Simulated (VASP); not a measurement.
# GaAs (F-43m) in VASP: further runs, part 3 of 3

VASP 6.6.1. Earlier steps stand in the parts before.

**6. Rpa energy, PBE (cubic-scaling algorithm)**

POSCAR reads:

```
GaAs
1.0
    0.0000000000      2.8268500000      2.8268500000
    2.8268500000      0.0000000000      2.8268500000
    2.8268500000      2.8268500000      0.0000000000
As Ga
1 1
Direct
    0.7500000000      0.7500000000      0.7500000000
    0.0000000000      0.0000000000      0.0000000000
```

INCAR.step1 reads:

```
ISMEAR = 0
SIGMA = 0.05
EDIFF = 1E-8
PREC = Accurate
LASPH = T
LREAL = F
LCHARG = F
ENCUT = 450
GGA = PE
LWAVE = T
ALGO = Normal
```

INCAR.step2 reads:

```
ISMEAR = 0
SIGMA = 0.05
EDIFF = 1E-8
PREC = Accurate
LASPH = T
LREAL = F
LCHARG = F
ENCUT = 450
GGA = PE
ALGO = Eigenval
NELM = 1
LWAVE = F
PRECFOCK = Fast
LHFCALC = T
AEXX = 1.0
ALDAC = 0.0
AGGAC = 0.0
HFRCUT = -1
```

INCAR.step3 reads:

```
ISMEAR = 0
SIGMA = 0.05
EDIFF = 1E-8
PREC = Accurate
LASPH = T
LREAL = F
LCHARG = F
ENCUT = 450
GGA = PE
ALGO = Exact
NELM = 1
NBANDS = 982
LWAVE = T
LOPTICS = T
```

INCAR.step4 reads:

```
ISMEAR = 0
SIGMA = 0.05
EDIFF = 1E-8
PREC = Accurate
LASPH = T
LREAL = F
LCHARG = F
ENCUT = 450
GGA = PE
ALGO = RPAR
NOMEGA = 12
NBANDS = 984
LWAVE = F
PRECFOCK = Fast
MAXMEM = 3000
```

KPOINTS reads:

```
k-points
0
Gamma
  2 2 2
```

Potentials or basis: VASP PAW PBE potentials, release 64 (As_GW, Ga_d_GW).

Launch:

```
cat potpaw_PBE.64/As_GW/POTCAR potpaw_PBE.64/Ga_d_GW/POTCAR > POTCAR
cp INCAR.step1 INCAR
mpirun -np 4 vasp_std > vasp.out
cp INCAR.step2 INCAR
mpirun -np 4 vasp_std > vasp.out
cp INCAR.step3 INCAR
mpirun -np 4 vasp_std > vasp.out
cp INCAR.step4 INCAR
mpirun -np 4 vasp_std > vasp.out
```

OUTCAR:

```text
ISMEAR = 0
   EDIFF = 1E-8
   PREC = Accurate
   LASPH = T
   LREAL = F
   ENCUT = 450
   GGA = PE

   NOMEGA = 12
   PRECFOCK = Fast

 ion  position               nearest neighbor table
   1  0.750  0.750  0.750-   2 2.45   2 2.45   2 2.45   2 2.45
   2  0.000  0.000  0.000-   1 2.45   1 2.45   1 2.45   1 2.45

  LATTYP: Found a face centered cubic cell.
 ALAT       =     5.6537000000

  Lattice vectors:

 A1 = (   0.0000000000,   2.8268500000,   2.8268500000)
 A2 = (   2.8268500000,   0.0000000000,   2.8268500000)
 A3 = (   2.8268500000,   2.8268500000,   0.0000000000)

Analysis of symmetry for initial positions (statically):
=====================================================================
 Subroutine PRICEL returns:
 Original cell was already a primitive cell.

 Routine SETGRP: Setting up the symmetry group for a
 face centered cubic supercell.

 Subroutine GETGRP returns: Found 24 space group operations
 (whereof 24 operations were pure point group operations)
 out of a pool of 48 trial point group operations.

The static configuration has the point symmetry T_d .

Analysis of symmetry for dynamics (positions and initial velocities):
=====================================================================
 Subroutine PRICEL returns:
[... 145 lines left out ...]

   ENCUTGW             = 300.0    cutoff for response function in eV
   ENCUTGWSOFT         = 240.0    soft cutoff for Coulomb kernel in GW response function in eV
   ENCUTLF             =  -1.0    cutoff for local field effects

   SCISSOR             =   0.0    scissor correction

   NOMEGA              =    12    number of frequencies

   NBANDSO             =    -1    number of bands for electron-hole treatment (occupied)

   NBANDSV             =    -1    number of bands for electron-hole treatment (virtual)
   NELMGW              =     1    number of iterations in solving QP/BSE equation
   NELMHF              =     1    number of iterations in the inner HF iteration

   ANTIRES             =     0    antiresonant part (0) no TDA (1) w=0 exact (2) accurate

   OMEGAMAX            = -30.0    maximum frequency

   CSHIFT              =  -0.1    complex shift used in evaluation of response functions

   LSPECTRAL           =     F    use spectral functions
   NKREDLFX            =     1    NKREDLFY  =   1   NKREDLFZ  =   1
 non-spin polarized calculation
 Gauss-broadening in eV      SIGMA  =   0.05
  energy-cutoff  :      450.00
  volume of cell :       45.18
 maximum number of plane-waves:       982
 NGX is ok and might be reduce to    28
  NGX = 16; NGY = 16; NGZ = 16
   NGX = 13   NGY = 13   NGZ = 13
 maximum number of plane-waves:       544

   NOMEGA  =    12    number of frequencies

   OMEGAMAX=  23.32   maximum frequency

 FFT grid for supercell:   NGX =  32; NGY =  32; NGZ =  32
 maximum number of plane-waves:      7799
 maximum number of plane-waves:      4279

 VB(min)=    1  VB(max)=   12

 CB(min)=    9  CB(max)=  984

 HEAD OF MICROSCOPIC DIELECTRIC TENSOR (INDEPENDENT PARTICLE)
 -------------------------------------
 w=     0.000     0.116
      1467.5070    0.0000     -0.0017    0.0000     -0.0017    0.0000
        -0.0017    0.0000   1467.5070    0.0000     -0.0017    0.0000
        -0.0017    0.0000     -0.0017    0.0000   1467.5059    0.0000

      cutoff energy     smooth cutoff   RPA   correlation   Hartree contr. to MP2
---------------------------------------------------------------------------------
            300.000           240.000      -40.8915053193    -8992.8452569720
            285.714           228.571      -40.8251519814    -8992.7441008421
            272.109           217.687      -40.7446866322    -8992.6191176294
            259.151           207.321      -40.6603886217    -8992.4858910156
            246.811           197.449      -40.5681750356    -8992.3392389175
            235.058           188.046      -40.4595211222    -8992.1663341988
            223.865           179.092      -40.3342155267    -8991.9644574003
            213.204           170.564      -40.1996741847    -8991.7450413112
  linear regression
  converged value                          -41.9386598525    -8994.5159121652

  HF-free energy      FHF    =       -13.96676837 eV

  HF+RPA corr. energy TOTEN  =       -54.85827369 eV

  HF+E_corr(extrapolated)    =       -55.90542822 eV
```

OUTCAR.step2:

```text
ISMEAR = 0
   EDIFF = 1E-8
   PREC = Accurate
   LASPH = T
   LREAL = F
[... 267 lines left out ...]
      4.24027      4.24027      4.24027         0.000000      0.000000      0.000000
      0.00000      0.00000      0.00000        -0.000000     -0.000000     -0.000000
 -----------------------------------------------------------------------------------
    total drift:                                0.000023      0.000025      0.000024

  FREE ENERGIE OF THE ION-ELECTRON SYSTEM (eV)
  ---------------------------------------------------
  free  energy   TOTEN  =       -13.1223628980 eV

  energy  without entropy=      -13.1223628979  energy(sigma->0) =      -13.12236290
```

It took 44 s on 4 MPI ranks of AMD EPYC 9R45 (Zen 5), shared host; peak memory 1.6 GiB.

Results:

| Quantity | Value |
| --- | --- |
| RPA correlation energy | -20.969 eV/atom |
| RPA total energy per cell | -55.061 eV |
| RPA correlation energy per cell | -41.939 eV |

Caveat: the k mesh is coarse (spacing up to 0.96 Å⁻¹), so the values aren't converged.
